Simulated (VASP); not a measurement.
# TiRh (P4/mmm) in VASP: single point with r2SCAN

Aim: the single point of TiRh with r2SCAN.

Everything below comes from runs of VASP 6.6.1. Logs are shortened: lines on timing, memory, paths and dates and some standing lists are left out, and cuts for length are marked.

## Step 1: The cell of the first run

Symmetry: P4/mmm, No. 123, tetragonal system. The conventional cell has a = 3.287 Å, b = 3.287 Å, c = 3.350 Å, α = 90.00°, β = 90.00°, γ = 90.00°. Within 3.8 Å of Ti (site symmetry 4/mmm) lie 8 Rh at 2.86 Å and 6 Ti at 3.29 to 3.35 Å. Within 3.8 Å of Rh (site symmetry 4/mmm) lie 8 Ti at 2.86 Å and 6 Rh at 3.29 to 3.35 Å.

## Step 2: Single point, r2SCAN (strain +0.1000 x Voigt [1, 1, 0, 0, 0, 0])

Contents of POSCAR:

```
TiRh
1.0
    3.2868000000      0.0000000000      0.0000000000
    0.0000000000      3.2868000000      0.0000000000
    0.0000000000      0.0000000000      3.3500000000
Ti Rh
1 1
Direct
    0.5000000000      0.5000000000      0.5000000000
    0.0000000000      0.0000000000      0.0000000000
```

Contents of INCAR.step1:

```
SYSTEM = TiRh
PREC = Accurate
ENCUT = 520
ISMEAR = 0
SIGMA = 0.15
LREAL = .FALSE.
LASPH = .TRUE.
NELM = 100
NBANDS = 20
GGA = PE
ALGO = Normal
EDIFF = 1E-4
LWAVE = .TRUE.
LCHARG = .FALSE.
```

Contents of INCAR.step2:

```
SYSTEM = TiRh
PREC = Accurate
ENCUT = 520
EDIFF = 1E-6
ISMEAR = 0
SIGMA = 0.15
LREAL = .FALSE.
LASPH = .TRUE.
NELM = 100
ALGO = Normal
ISIF = 2
LWAVE = .FALSE.
LCHARG = .FALSE.
METAGGA = R2SCAN
LMIXTAU = .TRUE.
NBANDS = 20
ISTART = 1
```

Contents of KPOINTS:

```
regular mesh
0
G
  16 16 14
  0 0 0
```

Potentials or basis: VASP PAW PBE potentials, release 64 (Ti_sv, Rh_pv).

Launch:

```bash
> cat potpaw_PBE.64/Ti_sv/POTCAR potpaw_PBE.64/Rh_pv/POTCAR > POTCAR
> cp INCAR.step1 INCAR
> mpirun -np 1 vasp_std > vasp.out
> cp INCAR.step2 INCAR
> mpirun -np 1 vasp_std > vasp.out
```

OUTCAR:

```text
SYSTEM = TiRh
   PREC = Accurate
   ENCUT = 520
   EDIFF = 1E-6
   ISMEAR = 0
   LREAL = .FALSE.
   LASPH = .TRUE.
   NELM = 100
   ISIF = 2
   METAGGA = R2SCAN
   ISTART = 1

 ion  position               nearest neighbor table
   1  0.500  0.500  0.500-   2 2.86   2 2.86   2 2.86   2 2.86   2 2.86   2 2.86   2 2.86   2 2.86

   2  0.000  0.000  0.000-   1 2.86   1 2.86   1 2.86   1 2.86   1 2.86   1 2.86   1 2.86   1 2.86

  LATTYP: Found a simple tetragonal cell.
 ALAT       =     3.2868000000
 C/A-ratio  =     1.0192284289

  Lattice vectors:

 A1 = (   3.2868000000,   0.0000000000,   0.0000000000)
 A2 = (   0.0000000000,   3.2868000000,   0.0000000000)
 A3 = (   0.0000000000,   0.0000000000,   3.3500000000)

Analysis of symmetry for initial positions (statically):
=====================================================================
 Subroutine PRICEL returns:
 Original cell was already a primitive cell.

 Routine SETGRP: Setting up the symmetry group for a
 simple tetragonal supercell.

 Subroutine GETGRP returns: Found 16 space group operations
 (whereof 16 operations were pure point group operations)
 out of a pool of 16 trial point group operations.

The static configuration has the point symmetry D_4h.

Analysis of symmetry for dynamics (positions and initial velocities):
=====================================================================
 Subroutine PRICEL returns:
 Original cell was already a primitive cell.

 Routine SETGRP: Setting up the symmetry group for a
 simple tetragonal supercell.

 Subroutine GETGRP returns: Found 16 space group operations
 (whereof 16 operations were pure point group operations)
 out of a pool of 16 trial point group operations.

The dynamic configuration has the point symmetry D_4h.

 Subroutine INISYM returns: Found 16 space group operations
 (whereof 16 operations are pure point group operations),
 and found     1 'primitive' translations

----------------------------------------------------------------------------------------

                                     Primitive cell

  volume of cell :      36.1902

  direct lattice vectors                    reciprocal lattice vectors
     3.286800000  0.000000000  0.000000000     0.304247292  0.000000000  0.000000000
     0.000000000  3.286800000  0.000000000     0.000000000  0.304247292  0.000000000
     0.000000000  0.000000000  3.350000000     0.000000000  0.000000000  0.298507463

  length of vectors
     3.286800000  3.286800000  3.350000000     0.304247292  0.304247292  0.298507463

[... 79 lines left out ...]
   NELM   =    100;   NELMIN=  2; NELMDL=  0     # of ELM steps
   EDIFF  = 0.1E-05   stopping-criterion for ELM
   LREAL  =      F    real-space projection
   EDIFFG = 0.1E-04   stopping-criterion for IOM
   NSW    =      0    number of steps for IOM
   IBRION =     -1    ionic relax: 0-MD 1-quasi-New 2-CG
   NFREE  =      0    steps in history (QN), initial steepest desc. (CG)
   ISIF   =      2    stress and relaxation
   ISYM   =      2    0-nonsym 1-usesym 2-fastsym
   POTIM  = 0.5000    time-step for ionic-motion
   TEBEG  =    0.0;   TEEND  =   0.0 temperature during run
   PSTRESS=    0.0 pullay stress
   NELECT =      27.0000    total number of electrons
   NUPDOWN=      -1.0000    fix difference up-down
   EMIN   =  10.00;   EMAX   =-10.00  energy-range for DOS
   EFERMI =   0.00;   METHOD = LEGACY
   ISMEAR =     0;   SIGMA  =   0.15  broadening in eV -4-tet -1-fermi 0-gaus
   EFERMI_NEDOS =   21; number of points for ismear=-14 and -15
   IALGO  =     38    algorithm
   IMIX   =      4    mixing-type and parameters
     AMIX     =   0.40;   BMIX     =  1.00
     AMIX_MAG =   1.60;   BMIX_MAG =  1.00
  volume/ion in A,a.u.               =      18.10       122.11
  Fermi-wavevector in a.u.,A,eV,Ry     =   1.484792  2.805850 29.995505  2.204607
  Thomas-Fermi vector in A             =   2.598285
   LORBIT       =      0    0 simple, 1 ext, 2 COOP (PROOUT), +10 PAW based schemes
   METAGGA = R2SCAN    functional components
   LHFCALC =     F    Hartree Fock is set to
   AEXX    =    0.0000 exact exchange contribution
   IVDW    =     0    specifies the selected vdW correction
   LEPSILON=     F    determine dielectric tensor
   LRPA    =     F    only Hartree local field effects (RPA)
 non-spin polarized calculation
 Gauss-broadening in eV      SIGMA  =   0.15
  energy-cutoff  :      520.00
  volume of cell :       36.19
 maximum number of plane-waves:      1004
   NGX = 13   NGY = 13   NGZ = 13

 number of electron      27.0000014 magnetization

 Free energy of the ion-electron system (eV)
  ---------------------------------------------------
  ext. energy  EPLUGINS =         0.00000000
  ---------------------------------------------------
  free energy    TOTEN  =       -38.02682945 eV

  energy without entropy =      -37.98848215  energy(sigma->0) =      -38.00765580

 E-fermi :   8.2354     XC(G=0): -12.7974

 val. band max:        8.2319662164   @ k =   0.0625   0.0000   0.5000
 cond. band min:       8.2356859370   @ k =   0.1875   0.1250   0.4286
 fundamental gap:      0.0037197206
 Fermi energy:         8.2353642665

 k-point     1 :       0.0000    0.0000    0.0000
  band No.  band energies     occupation
      1     -52.1502      2.00000
      2     -39.5732      2.00000
      3     -39.5732      2.00000
      4     -39.5654      2.00000
      5     -27.2445      2.00000
      6     -27.2367      2.00000
[... 541 lines left out ...]
     19      10.7939      0.00000
     20      20.0381      0.00000

 [... further k-points ...]

------------------------ aborting loop because EDIFF is reached ----------------------------------------

  FORCE on cell =-STRESS in cart. coord.  units (eV):
  Direction    XX          YY          ZZ          XY          YZ          ZX
  --------------------------------------------------------------------------------------
  -------------------------------------------------------------------------------------
  Total       -5.9271972     -5.9271972     -5.7509692      0.0000000      0.0000000     -0.0000000
  in kB     -262.4028791   -262.4028791   -254.6010902      0.0000000      0.0000000     -0.0000000
  external PRESSURE =    -259.8022828 kB  Pullay stress =       0.0000000 kB

 VOLUME and BASIS-vectors are now :
 -----------------------------------------------------------------------------
  energy-cutoff  :      520.00
  volume of cell :       36.19
      direct lattice vectors                 reciprocal lattice vectors
     3.286800000  0.000000000  0.000000000     0.304247292  0.000000000  0.000000000
     0.000000000  3.286800000  0.000000000     0.000000000  0.304247292  0.000000000
     0.000000000  0.000000000  3.350000000     0.000000000  0.000000000  0.298507463

 POSITION                                       TOTAL-FORCE (eV/Angst)
 -----------------------------------------------------------------------------------
      1.64340      1.64340      1.67500         0.000000      0.000000      0.000000
      0.00000      0.00000      0.00000         0.000000      0.000000      0.000000
 -----------------------------------------------------------------------------------
    total drift:                                0.000000      0.000000     -0.000000

  FREE ENERGIE OF THE ION-ELECTRON SYSTEM (eV)
  ---------------------------------------------------
  free  energy   TOTEN  =       -38.0268294529 eV

  energy  without entropy=      -37.9884821540  energy(sigma->0) =      -38.00765580
```

Run time: 14 min. Hardware: 1 thread of Intel Xeon 8259CL, shared host; peak memory 0.37 GiB.

What came out:

```yaml
Free_energy: -38.0268 eV
Pressure: -26.0 GPa
Band_gap_on_the_k_mesh: zero (an odd number of electrons rules out a gap without spin polarisation)
```

Caveat: the cell differs from its parent crystal (strain +0.1000 x Voigt [1, 1, 0, 0, 0, 0]); the cell stands under tension; the PAW data sets were made with another functional, which shifts forces and pressure a little.
